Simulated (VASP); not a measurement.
## LaC2: pressure against volume, fitted and tested on a withheld row

System: LaC2, 1 La and 2 C in the cell, space group I4/mmm. From the study “LaC2: structure and properties in VASP”.

Method: LDA; plane waves and PAW (La, C) (VASP 6.6.1). Settings shared by all rows: PAW datasets (La, C), PAW release LDA 64, 8×8×8 k-mesh, ENCUT 520 eV, ISMEAR 0, SIGMA 0.05 eV. Spin-orbit coupling is left out, and with elements this heavy it would split and shift bands near the Fermi level. With an odd electron count and no spin the cell is a metal by construction. No search among competing phases was made, and a listed structure need not be the one stable at ambient conditions. All values are for a static lattice at zero temperature.

Each row is one run; the cell is scaled evenly and the fractional positions agree within 0.0002.

The table, with one value held back:

| volume (Å³/atom) | pressure (GPa) |
| --- | --- |
| 15.162 | 9.74 |
| 15.484 | 6.15 |
| 15.807 | 2.92 |
| 16.13 | 0.00 |
| 16.452 | -2.64 |
| 16.775 | -5.03 |
| 17.097 | ? |

**Question.** Fit the rows given and predict the pressure at volume = 17.097 Å³/atom.

**Law.** The bulk modulus is B = −dP/d ln V, and it changes with volume, so the pressure is fitted as a parabola in u = ln(V/16.13). In symbols, P = c0 + c1 u + c2 u², with pressure in GPa.

**Fit.** Least squares on 6 rows gives c0 = -0.011848, c1 = -139.245 and c2 = 293.094.

| volume (Å³/atom) | u | computed | fit | computed − fit |
| --- | --- | --- | --- | --- |
| 15.162 | -0.061889 | 9.74 | 9.728 | 0.012 |
| 15.484 | -0.040874 | 6.15 | 6.169 | -0.019 |
| 15.807 | -0.020228 | 2.92 | 2.925 | -0.005 |
| 16.13 | 0 | 0.00 | -0.012 | 0.012 |
| 16.452 | 0.019766 | -2.64 | -2.650 | 0.010 |
| 16.775 | 0.039209 | -5.03 | -5.021 | -0.009 |

At V = 16.13, where u = 0, the slope gives B = −dP/d ln V = 139 GPa. The fit crosses zero pressure at u = -8.5e-5, V = 16.13 Å³/atom.

Shape and fractional positions are held, so this modulus can lie above that of a cell free to relax.

**Prediction.** At volume = 17.097 Å³/atom, u = 0.058222, so the law predicts -7.125 GPa. The computed value is -7.18 GPa, 0.055 below the prediction (0.8 % of it). The row lies beyond the fitted rows, so this is an extrapolation. The miss is 4.6 times the rms residual of the fit, 0.012.

Measured cost of this study's runs, whether or not they are used above (VASP, SCF, LDA, LaC2, 3 atoms, k-mesh 8×8×8, cutoff 520 eV): 6 runs, 12 s each, on 2 MPI ranks of Intel Xeon Platinum 8488C (Sapphire Rapids), shared host.

[Hosts, paths, dates, database ids (printed as entryN), source tags and the programs' standing remarks are cut or masked in the printed files.]

[A measured line is paired with the nearest computed mode of its activity, which favours agreement.]

[In band tables of VASP the shares of atoms and orbitals are scaled to a sum of 1 inside the atoms' spheres.]
